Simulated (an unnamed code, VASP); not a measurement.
# BPO4: VASP beside the unnamed code, part 2 of 2

One calculation is typed for both programs; each brings its own data sets and cutoff. How far apart do they land?

VASP 6.6.1 and the unnamed code.

So far: The starting structure; VASP: single point, LDA.

## Step 3: unnamed code: single point, LDA

Level of this step: the unnamed code beside VASP: Kohn-Sham DFT, plane waves, LDA (unnamed code).

The unnamed code runs on its default PAW (the set named soft_2) files.

The same cell, functional (in two slightly different forms), mesh and smearing now go to the unnamed code, which takes its cutoff from its data sets.

File input.yaml:

```yaml
crystal:
  lattice:
    - [4.4605, 0.0, 0.0]
    - [-2.23025, 3.8629063136, 0.0]
    - [0.0, 0.0, 9.9]
  atoms:
    - { symbol: P, position: [0.5361, 0.5361, 0.5] }
    - { symbol: P, position: [0.0, 0.4639, 0.1666666667] }
    - { symbol: P, position: [0.4639, 0.0, 0.8333333333] }
    - { symbol: O, position: [0.5931, 0.8646, 0.9484333333] }
    - { symbol: O, position: [0.1354, 0.7285, 0.2817666667] }
    - { symbol: O, position: [0.2715, 0.4069, 0.6151] }
    - { symbol: O, position: [0.8646, 0.5931, 0.0515666667] }
    - { symbol: O, position: [0.7285, 0.1354, 0.7182333333] }
    - { symbol: O, position: [0.4069, 0.2715, 0.3849] }
    - { symbol: O, position: [0.5948, 0.8768, 0.4439433333] }
    - { symbol: O, position: [0.1232, 0.718, 0.7772766667] }
    - { symbol: O, position: [0.282, 0.4052, 0.11061] }
    - { symbol: O, position: [0.8768, 0.5948, 0.5560566667] }
    - { symbol: O, position: [0.718, 0.1232, 0.2227233333] }
    - { symbol: O, position: [0.4052, 0.282, 0.88939] }
    - { symbol: B, position: [0.5362, 0.5362, 0.0] }
    - { symbol: B, position: [0.0, 0.4638, 0.6666666667] }
    - { symbol: B, position: [0.4638, 0.0, 0.3333333333] }
hamiltonian:
  xc: lda
  pseudopotentials: { kind: paw }
kpoints:
  mp_grid: { grid: [5, 5, 2] }
scf:
  occupations: { method: gaussian, width: 0.01 }
  n_extra_bands: 8
output:
  forces: true
  stress: true
  eigenvalues: true
  write_density: true
  write_potential: true
  elf: true
  volumetric_format: npy
```

Launch:

```bash
$ dft run input.yaml --threads 8 --pin off --max-ram 18432MiB --backend cpu --events-out ev --progress --plain --runs-dir out
```

Numbers of over 12 decimals in the logs are rounded to 6 here.

Output:

```text
scf.n_extra_bands = 8 over 48 filled bands (N_el = 96.0): the run solves 56 bands
Engine: dft, aarch64-unknown-linux-gnu
Pseudopotentials: kind: paw
Pseudopotential: P, paw, valence charge 5, recommended cutoff 420 eV (normal), P.paw
Pseudopotential: O, paw, valence charge 6, recommended cutoff 420 eV (normal), O.paw
Pseudopotential: B, paw, valence charge 3, recommended cutoff 420 eV (normal), B.paw
Functional definition: SPW92
  exchange = slater_x
  correlation = pw_c
Crystal: 18 atoms, lattice volume = 170.582 Å³
Basis set: ecut = 420 eV, 3351 PW (Γ)
Bands: 56, of which v1, the nominal top of the filled ones, is band 48 counted from 1 (47 counted from 0)
Symmetry: 6 space group operations
Space group: P3121 (ITA 152), of the structure as read, at distance tolerance 5.5e-5 Å
k-points: 10 of 50 (time reversal used)
Non-local potential: P, projectors of the file, l = 0: 2, l = 1: 2, l = 2: 2
Non-local potential: O, projectors of the file, l = 0: 2, l = 1: 2, l = 2: 1
Non-local potential: B, projectors of the file, l = 0: 2, l = 1: 2, l = 2: 1
PAW form: soft (Blöchl's): semilocal exchange-correlation on the pseudo side does not see the compensation charge
PAW frozen core: P, regenerated for the run's functional, and the local potential with it (the file was generated under x = pbe(κ = 0.804, μ = 0.219515), c = pbe(β = 0.066725))
PAW frozen core: O, regenerated for the run's functional, and the local potential with it (the file was generated under x = pbe(κ = 0.804, μ = 0.219515), c = pbe(β = 0.066725))
PAW frozen core: B, regenerated for the run's functional, and the local potential with it (the file was generated under x = pbe(κ = 0.804, μ = 0.219515), c = pbe(β = 0.066725))
PAW one-centre angular grid: P, 110 points (default); XC on 64 Gauss nodes
PAW one-centre angular grid: O, 110 points (default); XC on 64 Gauss nodes
PAW one-centre angular grid: B, 110 points (default); XC on 64 Gauss nodes
Initial density: superposition of atomic densities (neutral atoms: chi_scale 0, normalization atom), corrected by the library's trained network
Initial wavefunctions: pseudopotential atomic-orbital guess
Functional: x = slater, c = lda
SCF iter   1: F=—  HF=-9302.900659 eV  |F-HF|=—  |Δ(HF+E_count)|=         —  Δρ=1.31e-2  dr2=2.38e-1  ethr=1.77e-3  ⟨swp⟩=9.9  Hψ=3054  notcnv=0
preconditioner: auto → Resta (q_TF=auto, 2.479 Å⁻¹)  ε∞=3.8  [insulator: Δε(μ)=7.167 eV  Ē_g=16.714 eV  σ=0.010 eV  W_gap=1.00  n_scr=36 (ndim 8)  ℏωp=27.9 eV  f_vac=0.043  D(μ)=0.00/eV (n_scr^D=0)  ε∞_Penn≈3.8]
SCF iter   2: F=—  HF=-9302.830293 eV  |F-HF|=—  |Δ(HF+E_count)|=   7.04e-2  Δρ=3.51e-3  dr2=1.04e-2  ethr=2.48e-4  ⟨swp⟩=3.0  Hψ=1118  notcnv=0  defer=23
SCF iter   3: F=—  HF=-9302.827966 eV  |F-HF|=—  |Δ(HF+E_count)|=   2.33e-3  Δρ=1.69e-3  dr2=3.12e-3  ethr=1.09e-5  ⟨swp⟩=2.7  Hψ=729  notcnv=0  defer=23
SCF iter   4: F=—  HF=-9302.827223 eV  |F-HF|=—  |Δ(HF+E_count)|=   7.43e-4  Δρ=2.33e-4  dr2=7.18e-5  ethr=3.25e-6  ⟨swp⟩=2.6  Hψ=969  notcnv=0  defer=23
SCF iter   5: F=—  HF=-9302.827237 eV  |F-HF|=—  |Δ(HF+E_count)|=   1.45e-5  Δρ=5.41e-5  dr2=4.12e-6  ethr=7.47e-8  ⟨swp⟩=2.0  Hψ=937  notcnv=0  defer=23
SCF iter   6: F=—  HF=-9302.827237 eV  |F-HF|=—  |Δ(HF+E_count)|=   4.92e-8  Δρ=9.47e-6  dr2=1.27e-7  ethr=4.29e-9  ⟨swp⟩=2.4  Hψ=1018  notcnv=0  defer=23
SCF iter   7: F=-9302.827237 eV  HF=-9302.827237 eV  |F-HF|=1.27e-8  |Δ(HF+E_count)|=   2.24e-8  Δρ=4.15e-6  dr2=2.15e-8  ethr=1.04e-10  ⟨swp⟩=20.7  Hψ=4831  notcnv=0
SCF 1 converged in 7 iterations: F = -9302.827237 eV  dr2 = 2.15e-8
  greatest PAW one-centre occupation: 0.859 electrons in one spin orbital (limit 2), on the O atom at site 14 (counted from 0), in its partial waves of l = 0
SCF converged after 7 iterations
Free energy (F): -9302.827237 eV
Harris-Foulkes:  -9302.827237 eV  (|F-HF|=1.27e-8)
Internal energy: -9302.827237 eV  (E = F + TS)
E sigma→0 (E₀):  -9302.827237 eV
Fermi energy:    7.893087 eV
--- Per-component energies (eV) ---
  E_band       = -336.144459
  E_kinetic    = 2514.944672
  E_local      = -5291.075776  (includes V_loc(G=0)·N_el)
  E_nonlocal   = 733.490262
  E_hartree    = 1809.826883
  E_xc         = -1153.233067
  E_vxc        = -1420.954442  (∫ρ·V_xc dr)
  E_paw        = -3617.404623  (= ΣΔE_a)
  E_vpaw       = -492.235591  (= ΣTr[D̂ρ^β])
  E_aug_tail   = 0.031612  (compensation charges beyond the density's cutoff)
  E_ewald      = -4301.059816
  E_core_change = 1.652615  (= ΣΔE_core)
  E_smearing   = -0.000000  (= −TS)
  E_closure    = -0.000000  (closes the sum)
  Σ components = -9302.827237   (vs F -9302.827237, Δ=0.00e0)
--- Forces (eV/Å), atoms counted from 1 ---
  atom   1  P     -0.21857889    -0.37858975    -0.00000000
  atom   2  P     -0.21857889     0.37858975     0.00000000
  atom   3  P      0.43715779     0.00000000     0.00000000
  atom   4  O      0.06544172    -0.05127621     0.05054147
  atom   5  O      0.01168563     0.08231230     0.05054147
  atom   6  O     -0.07712736    -0.03103609     0.05054147
  atom   7  O     -0.07712736     0.03103609    -0.05054147
  atom   8  O      0.06544172     0.05127621    -0.05054147
  atom   9  O      0.01168563    -0.08231230    -0.05054147
  atom  10  O     -0.33865793     0.51118823    -0.44894919
  atom  11  O     -0.27337303    -0.54888049    -0.44894919
  atom  12  O      0.61203096     0.03769226    -0.44894919
  atom  13  O      0.61203096    -0.03769226     0.44894919
  atom  14  O     -0.33865793    -0.51118823     0.44894919
  atom  15  O     -0.27337303     0.54888049     0.44894919
  atom  16  B     -0.11253491    -0.19491618     0.00000000
  atom  17  B     -0.11253491     0.19491618    -0.00000000
  atom  18  B      0.22506982    -0.00000000     0.00000000
  max |Σ_I F_I| component: 1.11e-16 eV/Å
--- Stress (GPa, compression-positive) ---
       -0.338765       0.000000      -0.000000
        0.000000      -0.338765      -0.000000
       -0.000000       0.000000      -1.984585
  P = ⅓ Tr σ = -0.8874 GPa (-8.874 kbar)
--- Band table (eV; the first three rows and the last of 10) ---
  k-point 0: bands = [... 44 lower, 3.7567, 3.8754, 3.8754, 4.1465, 11.5352, 12.2031, 12.6736, 12.6736, ... 4 higher]
  k-point 1: bands = [... 44 lower, 4.0002, 4.0002, 4.0475, 4.0583, 12.1332, 12.1332, 12.3669, 12.6672, ... 4 higher]
  k-point 2: bands = [... 44 lower, 3.6311, 3.9356, 4.0073, 4.1021, 12.1258, 12.4828, 12.7988, 12.8411, ... 4 higher]
  k-point 9: bands = [... 44 lower, 3.6611, 3.7273, 4.0586, 4.0589, 13.1387, 13.1923, 13.4281, 13.4686, ... 4 higher]
```

Elapsed: 3 s, on 8 threads of Arm Neoverse V2, shared host; peak memory 0.6 GiB; 18 s of CPU time.

Reading the cycles: dr2 is the Hartree energy of the density residual (eV), the measure of convergence; HF is the Harris–Foulkes estimate of the energy, which meets the free energy F at convergence.

The run ends at a pressure of -0.89 GPa, with forces up to 0.76 eV/Å.

## Step 4: Comparison

Known differences besides the PAW data sets themselves: the two LDA forms differ slightly; the cutoff is 420 eV in the unnamed code and 520 eV in VASP; the unnamed code makes its cores anew for this functional, VASP keeps those of its PBE data sets. Total energies have different zeros and are not compared.

The two programs side by side:

| quantity | unnamed code | VASP | difference |
| --- | --- | --- | --- |
| pressure (GPa) | -0.89 | 0.21 | -1.09 |
| gap on the k mesh (eV) | 7.284 | 7.256 | +0.028 |

Forces on 10 of the 18 atoms, picked by the larger force of the two programs (eV/Å; atoms numbered as in POSCAR):

| atom | unnamed code x, y, z | VASP x, y, z |
| --- | --- | --- |
| P1 | -0.219, -0.379, 0.000 | -0.203, -0.351, 0.000 |
| P2 | -0.219, 0.379, 0.000 | -0.203, 0.351, 0.000 |
| P3 | 0.437, 0.000, 0.000 | 0.405, 0.000, 0.000 |
| O10 | -0.339, 0.511, -0.449 | -0.356, 0.575, -0.459 |
| O11 | -0.273, -0.549, -0.449 | -0.320, -0.596, -0.459 |
| O12 | 0.612, 0.038, -0.449 | 0.676, 0.021, -0.459 |
| O13 | 0.612, -0.038, 0.449 | 0.676, -0.021, 0.459 |
| O14 | -0.339, -0.511, 0.449 | -0.356, -0.575, 0.459 |
| O15 | -0.273, 0.549, 0.449 | -0.320, 0.596, 0.459 |
| B18 | 0.225, 0.000, 0.000 | 0.212, 0.000, 0.000 |

The forces differ by 30 meV/Å r.m.s., which is 10.2 % of the r.m.s. force of 0.30 eV/Å (both taken over all components). The unnamed code's pressure holds a Pulay correction of 1.17 GPa; VASP's holds none.

## Step 5: What moves the difference

The difference is large enough to ask for its cause, so further runs change the set-up of one program at a time, as the table lists.

| run | r.m.s. force difference (% of the r.m.s. force) |
| --- | --- |
| as above | 10 |
| cores kept as stored, as VASP does, whose cores stay as stored | 3.8 |
| unnamed code's larger PAW set (cutoff 900 eV) | 4.5 |
| norm-conserving potentials (cutoff 1143 eV) | 46 |

Wall times of the further runs, in the table's order: the unnamed code 2.6 s, the unnamed code 7.1 s and the unnamed code 7.4 s, on 8 threads of Arm Neoverse V2, shared host.

## Step 6: Outcome

* r.m.s. force difference (single point, LDA): 10 % of the r.m.s. force
* difference in pressure (single point, LDA): -1.1 GPa

In words: The r.m.s. force difference is 10 % of the r.m.s. force (single point, LDA), beyond the 3 % picked in this series as the mark of a large difference. Also far apart in the single point, LDA pair: the difference in pressure, -1.1 GPa. For single point, LDA: with cores kept as stored, as VASP does, whose cores stay as stored the r.m.s. force difference shrinks in size, from 10 to 3.8 % of the r.m.s. force. Differences of this kind measure data sets and numerical settings, not the functional's error against experiment.

[Lines on the potential files, build, host, timing and source positions are cut from VASP's logs without a mark.]

[Logs are printed without paths, hosts, clocks, repeated set-up lines and the standing remarks that a program may print on its own settings, such as how far it seeks lower states.]

[Hosts, paths, dates, database ids (printed as entryN), source tags and the programs' standing remarks are cut or masked in the printed files.]
